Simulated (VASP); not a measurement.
# LuSe in VASP: a series of runs, part 2 of 2

VASP 6.6.1. The steps go on from the part before.

**3. Single point, PBEsol**

INCAR

```
SYSTEM = LuSe
  PREC = Accurate
  ENCUT = 520
  EDIFF = 1E-6
  ISMEAR = 0
  SIGMA = 0.1
  LREAL = .False.
  LASPH = .True.
  NELM = 80
  ALGO = Normal
  ISIF = 2
  LWAVE = .False.
  LCHARG = .False.
  GGA = PS
  NBANDS = 22
```

KPOINTS

```
regular mesh
0
Gamma
  7 7 7
  0 0 0
```

POSCAR

```
LuSe
1.0
    0.0000000000      2.7880000000      2.7880000000
    2.7880000000      0.0000000000      2.7880000000
    2.7880000000      2.7880000000      0.0000000000
Lu Se
1 1
Direct
    0.0000000000      0.0000000000      0.0000000000
    0.5035868006      0.4964131994      0.4964131994
```

Potentials or basis: VASP PAW PBE potentials, release 64 (Lu, Se).

Launch:

```console
cat potpaw_PBE.64/Lu/POTCAR potpaw_PBE.64/Se/POTCAR > POTCAR
mpirun -np 1 vasp_std > vasp.out
```

OUTCAR:

```text
SYSTEM = LuSe
   PREC = Accurate
   ENCUT = 520
   EDIFF = 1E-6
   ISMEAR = 0
   LREAL = .False.
   LASPH = .True.
   NELM = 80
   ISIF = 2
   GGA = PS

 ion  position               nearest neighbor table
   1  0.000  0.000  0.000-   2 2.77   2 2.79   2 2.79   2 2.79   2 2.79   2 2.81
   2  0.504  0.496  0.496-   1 2.77   1 2.79   1 2.79   1 2.79   1 2.79   1 2.81

  LATTYP: Found a face centered cubic cell.
 ALAT       =     5.5760000000

  Lattice vectors:

 A1 = (   0.0000000000,   2.7880000000,   2.7880000000)
 A2 = (   2.7880000000,   0.0000000000,   2.7880000000)
 A3 = (   2.7880000000,   2.7880000000,   0.0000000000)

Analysis of symmetry for initial positions (statically):
=====================================================================
 Subroutine PRICEL returns:
 Original cell was already a primitive cell.

 Routine SETGRP: Setting up the symmetry group for a
 face centered cubic supercell.

 Subroutine GETGRP returns: Found  8 space group operations
 (whereof  8 operations were pure point group operations)
 out of a pool of 48 trial point group operations.

The static configuration has the point symmetry C_4v.

Analysis of symmetry for dynamics (positions and initial velocities):
=====================================================================
 Subroutine PRICEL returns:
 Original cell was already a primitive cell.

 Routine SETGRP: Setting up the symmetry group for a
 face centered cubic supercell.

 Subroutine GETGRP returns: Found  8 space group operations
 (whereof  8 operations were pure point group operations)
 out of a pool of 48 trial point group operations.

The dynamic configuration has the point symmetry C_4v.

 Subroutine INISYM returns: Found  8 space group operations
 (whereof  8 operations are pure point group operations),
 and found     1 'primitive' translations

----------------------------------------------------------------------------------------
[... 104 lines left out ...]
   NELECT =      31.0000    total number of electrons
   NUPDOWN=      -1.0000    fix difference up-down
   EMIN   =  10.00;   EMAX   =-10.00  energy-range for DOS
   EFERMI =   0.00;   METHOD = LEGACY
   ISMEAR =     0;   SIGMA  =   0.10  broadening in eV -4-tet -1-fermi 0-gaus
   EFERMI_NEDOS =   21; number of points for ismear=-14 and -15
   IALGO  =     38    algorithm
   IMIX   =      4    mixing-type and parameters
     AMIX     =   0.40;   BMIX     =  1.00
     AMIX_MAG =   1.60;   BMIX_MAG =  1.00
  volume/ion in A,a.u.               =      21.67       146.24
  Fermi-wavevector in a.u.,A,eV,Ry     =   1.464061  2.766675 29.163759  2.143476
  Thomas-Fermi vector in A             =   2.580082
   LORBIT       =      0    0 simple, 1 ext, 2 COOP (PROOUT), +10 PAW based schemes
   GGA     = PS    functional components
   LHFCALC =     F    Hartree Fock is set to
   AEXX    =    0.0000 exact exchange contribution
   IVDW    =     0    specifies the selected vdW correction
   LEPSILON=     F    determine dielectric tensor
   LRPA    =     F    only Hartree local field effects (RPA)
 non-spin polarized calculation
 Gauss-broadening in eV      SIGMA  =   0.10
  energy-cutoff  :      520.00
  volume of cell :       43.34
 maximum number of plane-waves:      1211
 NGX is ok and might be reduce to    30
   NGX = 15   NGY = 15   NGZ = 15

 number of electron      30.9999993 magnetization

 Free energy of the ion-electron system (eV)
  ---------------------------------------------------
  ext. energy  EPLUGINS =         0.00000000
  ---------------------------------------------------
  free energy    TOTEN  =       -12.03000313 eV

  energy without entropy =      -12.02468406  energy(sigma->0) =      -12.02734360

 E-fermi :   5.8362     XC(G=0): -11.2490

 val. band max:        5.6253196757   @ k =   0.1429   0.0000   0.0000
 cond. band min:       5.8666896407   @ k =   0.4286   0.1429   0.0000
 fundamental gap:      0.2413699650
 Fermi energy:         5.8362114009

 k-point     1 :       0.0000    0.0000    0.0000
  band No.  band energies     occupation
      1     -51.5926      2.00000
      2     -22.2594      2.00000
      3     -22.2591      2.00000
      4     -22.2591      2.00000
      5     -10.1224      2.00000
      6      -0.4805      2.00000
[... 589 lines left out ...]
     21      11.7402      0.00000
     22      13.2706      0.00000

 [... further k-points ...]
[... 5 lines left out ...]
  --------------------------------------------------------------------------------------
  -------------------------------------------------------------------------------------
  Total       -0.1808607     -0.1988578     -0.1988578     -0.0000000      0.0000000      0.0000000
  in kB       -6.6856948     -7.3509746     -7.3509746     -0.0000000      0.0000000      0.0000000
  external PRESSURE =      -7.1292146 kB  Pullay stress =       0.0000000 kB

 VOLUME and BASIS-vectors are now :
 -----------------------------------------------------------------------------
  energy-cutoff  :      520.00
  volume of cell :       43.34
      direct lattice vectors                 reciprocal lattice vectors
     0.000000000  2.788000000  2.788000000    -0.179340029  0.179340029  0.179340029
     2.788000000  0.000000000  2.788000000     0.179340029 -0.179340029  0.179340029
     2.788000000  2.788000000  0.000000000     0.179340029  0.179340029 -0.179340029

 POSITION                                       TOTAL-FORCE (eV/Angst)
 -----------------------------------------------------------------------------------
      0.00000      0.00000      0.00000        -0.144513      0.000000      0.000000
      2.76800      2.78800      2.78800         0.144513      0.000000      0.000000
 -----------------------------------------------------------------------------------
    total drift:                               -0.000061     -0.000000     -0.000000

  FREE ENERGIE OF THE ION-ELECTRON SYSTEM (eV)
  ---------------------------------------------------
  free  energy   TOTEN  =       -12.0300031342 eV

  energy  without entropy=      -12.0246840645  energy(sigma->0) =      -12.02734360
```

It took 40 s on 1 thread of AMD EPYC 7R43 (Zen 3), shared host; peak memory 0.17 GiB.

What came out:

```
Free energy            : -12.0300 eV
Pressure               : -0.7 GPa
Largest force          : 0.145 eV/Å
Band gap on the k mesh : zero (an odd number of electrons rules out a gap without spin polarisation)
```

Forces on the atoms (eV/Å):
```
Lu  -0.145  0.000  0.000
Se   0.145  0.000  0.000
```

Levels at points of the mesh, in eV from the Fermi level:
```csv
k point,band 13,band 14,band 15,band 16,band 17,band 18,band 19,band 20
"(0.00, 0.00, 0.00)",-3.02,-3.02,-3.02,-0.34,-0.33,-0.33,0.16,0.58
```

Caveat: the PAW data sets were made with another functional, which shifts forces and pressure a little; spin-orbit coupling is left out, which moves the levels of the heavy elements.

**4. Single point, PBEsol**

INCAR

```
  PREC = Accurate
  ENCUT = 520
  EDIFF = 1E-6
  ISMEAR = 0
  SIGMA = 0.1
  LREAL = F
  LASPH = T
  NELM = 100
  ALGO = Normal
  ISIF = 2
  LWAVE = F
  LCHARG = F
  GGA = PS
  NBANDS = 22
```

KPOINTS

```
regular mesh
0
Gamma
  7 7 7
```

POSCAR, as its differences from that of step 3:

```diff
@@ -9,2 +9,2 @@
     0.0000000000      0.0000000000      0.0000000000
-    0.5035868006      0.4964131994      0.4964131994
+    0.5017934003      0.4982065997      0.4982065997
```

Potentials or basis: VASP PAW PBE potentials, release 64 (Lu, Se).

Launch:

```console
cat potpaw_PBE.64/Lu/POTCAR potpaw_PBE.64/Se/POTCAR > POTCAR
mpirun -np 1 vasp_std > vasp.out
```

OUTCAR:

```text
PREC = Accurate
   ENCUT = 520
   EDIFF = 1E-6
   ISMEAR = 0
   LREAL = F
   LASPH = T
   NELM = 100
   ISIF = 2
   GGA = PS

 ion  position               nearest neighbor table
   1  0.000  0.000  0.000-   2 2.78   2 2.79   2 2.79   2 2.79   2 2.79   2 2.80
   2  0.502  0.498  0.498-   1 2.78   1 2.79   1 2.79   1 2.79   1 2.79   1 2.80

  LATTYP: Found a face centered cubic cell.
 ALAT       =     5.5760000000

  Lattice vectors:

 A1 = (   0.0000000000,   2.7880000000,   2.7880000000)
 A2 = (   2.7880000000,   0.0000000000,   2.7880000000)
 A3 = (   2.7880000000,   2.7880000000,   0.0000000000)

Analysis of symmetry for initial positions (statically):
=====================================================================
 Subroutine PRICEL returns:
 Original cell was already a primitive cell.

 Routine SETGRP: Setting up the symmetry group for a
 face centered cubic supercell.

 Subroutine GETGRP returns: Found  8 space group operations
 (whereof  8 operations were pure point group operations)
 out of a pool of 48 trial point group operations.

The static configuration has the point symmetry C_4v.

Analysis of symmetry for dynamics (positions and initial velocities):
=====================================================================
 Subroutine PRICEL returns:
 Original cell was already a primitive cell.

 Routine SETGRP: Setting up the symmetry group for a
 face centered cubic supercell.

 Subroutine GETGRP returns: Found  8 space group operations
 (whereof  8 operations were pure point group operations)
 out of a pool of 48 trial point group operations.

The dynamic configuration has the point symmetry C_4v.

 Subroutine INISYM returns: Found  8 space group operations
 (whereof  8 operations are pure point group operations),
 and found     1 'primitive' translations

----------------------------------------------------------------------------------------
[... 109 lines left out ...]
   EFERMI_NEDOS =   21; number of points for ismear=-14 and -15
   IALGO  =     38    algorithm
   IMIX   =      4    mixing-type and parameters
     AMIX     =   0.40;   BMIX     =  1.00
     AMIX_MAG =   1.60;   BMIX_MAG =  1.00
  volume/ion in A,a.u.               =      21.67       146.24
  Fermi-wavevector in a.u.,A,eV,Ry     =   1.464061  2.766675 29.163759  2.143476
  Thomas-Fermi vector in A             =   2.580082
   LORBIT       =      0    0 simple, 1 ext, 2 COOP (PROOUT), +10 PAW based schemes
   GGA     = PS    functional components
   LHFCALC =     F    Hartree Fock is set to
   AEXX    =    0.0000 exact exchange contribution
   IVDW    =     0    specifies the selected vdW correction
   LEPSILON=     F    determine dielectric tensor
   LRPA    =     F    only Hartree local field effects (RPA)
 non-spin polarized calculation
 Gauss-broadening in eV      SIGMA  =   0.10
  energy-cutoff  :      520.00
  volume of cell :       43.34
 maximum number of plane-waves:      1211
 NGX is ok and might be reduce to    30
   NGX = 15   NGY = 15   NGZ = 15

 number of electron      30.9999993 magnetization

 Free energy of the ion-electron system (eV)
  ---------------------------------------------------
  ext. energy  EPLUGINS =         0.00000000
  ---------------------------------------------------
  free energy    TOTEN  =       -12.03108595 eV

  energy without entropy =      -12.02576384  energy(sigma->0) =      -12.02842489

 E-fermi :   5.8365     XC(G=0): -11.2490

 val. band max:        5.6258295574   @ k =   0.1429   0.0000   0.0000
 cond. band min:       5.8673315871   @ k =   0.4286   0.1429   0.0000
 fundamental gap:      0.2415020297
 Fermi energy:         5.8365239744

 k-point     1 :       0.0000    0.0000    0.0000
  band No.  band energies     occupation
      1     -51.5927      2.00000
      2     -22.2593      2.00000
      3     -22.2593      2.00000
      4     -22.2593      2.00000
      5     -10.1223      2.00000
      6      -0.4806      2.00000
[... 589 lines left out ...]
     21      11.7408      0.00000
     22      13.2779      0.00000

 [... further k-points ...]

------------------------ aborting loop because EDIFF is reached ----------------------------------------

  FORCE on cell =-STRESS in cart. coord.  units (eV):
  Direction    XX          YY          ZZ          XY          YZ          ZX
  --------------------------------------------------------------------------------------
  -------------------------------------------------------------------------------------
  Total       -0.1931582     -0.1976715     -0.1976715     -0.0000000     -0.0000000      0.0000000
  in kB       -7.1402835     -7.3071212     -7.3071212     -0.0000000     -0.0000000      0.0000000
  external PRESSURE =      -7.2515086 kB  Pullay stress =       0.0000000 kB

 VOLUME and BASIS-vectors are now :
 -----------------------------------------------------------------------------
  energy-cutoff  :      520.00
  volume of cell :       43.34
      direct lattice vectors                 reciprocal lattice vectors
     0.000000000  2.788000000  2.788000000    -0.179340029  0.179340029  0.179340029
     2.788000000  0.000000000  2.788000000     0.179340029 -0.179340029  0.179340029
     2.788000000  2.788000000  0.000000000     0.179340029  0.179340029 -0.179340029

 POSITION                                       TOTAL-FORCE (eV/Angst)
 -----------------------------------------------------------------------------------
      0.00000      0.00000      0.00000        -0.072184      0.000000      0.000000
      2.77800      2.78800      2.78800         0.072184      0.000000      0.000000
 -----------------------------------------------------------------------------------
    total drift:                               -0.000038     -0.000000     -0.000000

  FREE ENERGIE OF THE ION-ELECTRON SYSTEM (eV)
  ---------------------------------------------------
  free  energy   TOTEN  =       -12.0310859454 eV

  energy  without entropy=      -12.0257638406  energy(sigma->0) =      -12.02842489
```

Run time: 39 s. Hardware: 1 thread of AMD EPYC 7R43 (Zen 3), shared host; peak memory 0.17 GiB.

What came out:

| Property | Result |
| --- | --- |
| Free energy | -12.0311 eV |
| Pressure | -0.7 GPa |
| Largest force | 0.072 eV/Å |
| Band gap on the k mesh | zero (an odd number of electrons rules out a gap without spin polarisation) |

Forces on the atoms (eV/Å):
```
Lu  -0.072  0.000  0.000
Se   0.072  0.000  0.000
```

Levels at points of the mesh, in eV from the Fermi level:
| k point | band 12 | band 13 | band 14 | band 15 | band 16 | band 17 | band 18 | band 19 | band 20 | band 21 |
| --- | --- | --- | --- | --- | --- | --- | --- | --- | --- | --- |
| (0.00, 0.00, 0.00) | -6.14 | -3.02 | -3.02 | -3.02 | -0.34 | -0.34 | -0.34 | 0.16 | 0.58 | 0.58 |

Caveat: the PAW data sets were made with another functional, which shifts forces and pressure a little; spin-orbit coupling is left out, which moves the levels of the heavy elements.
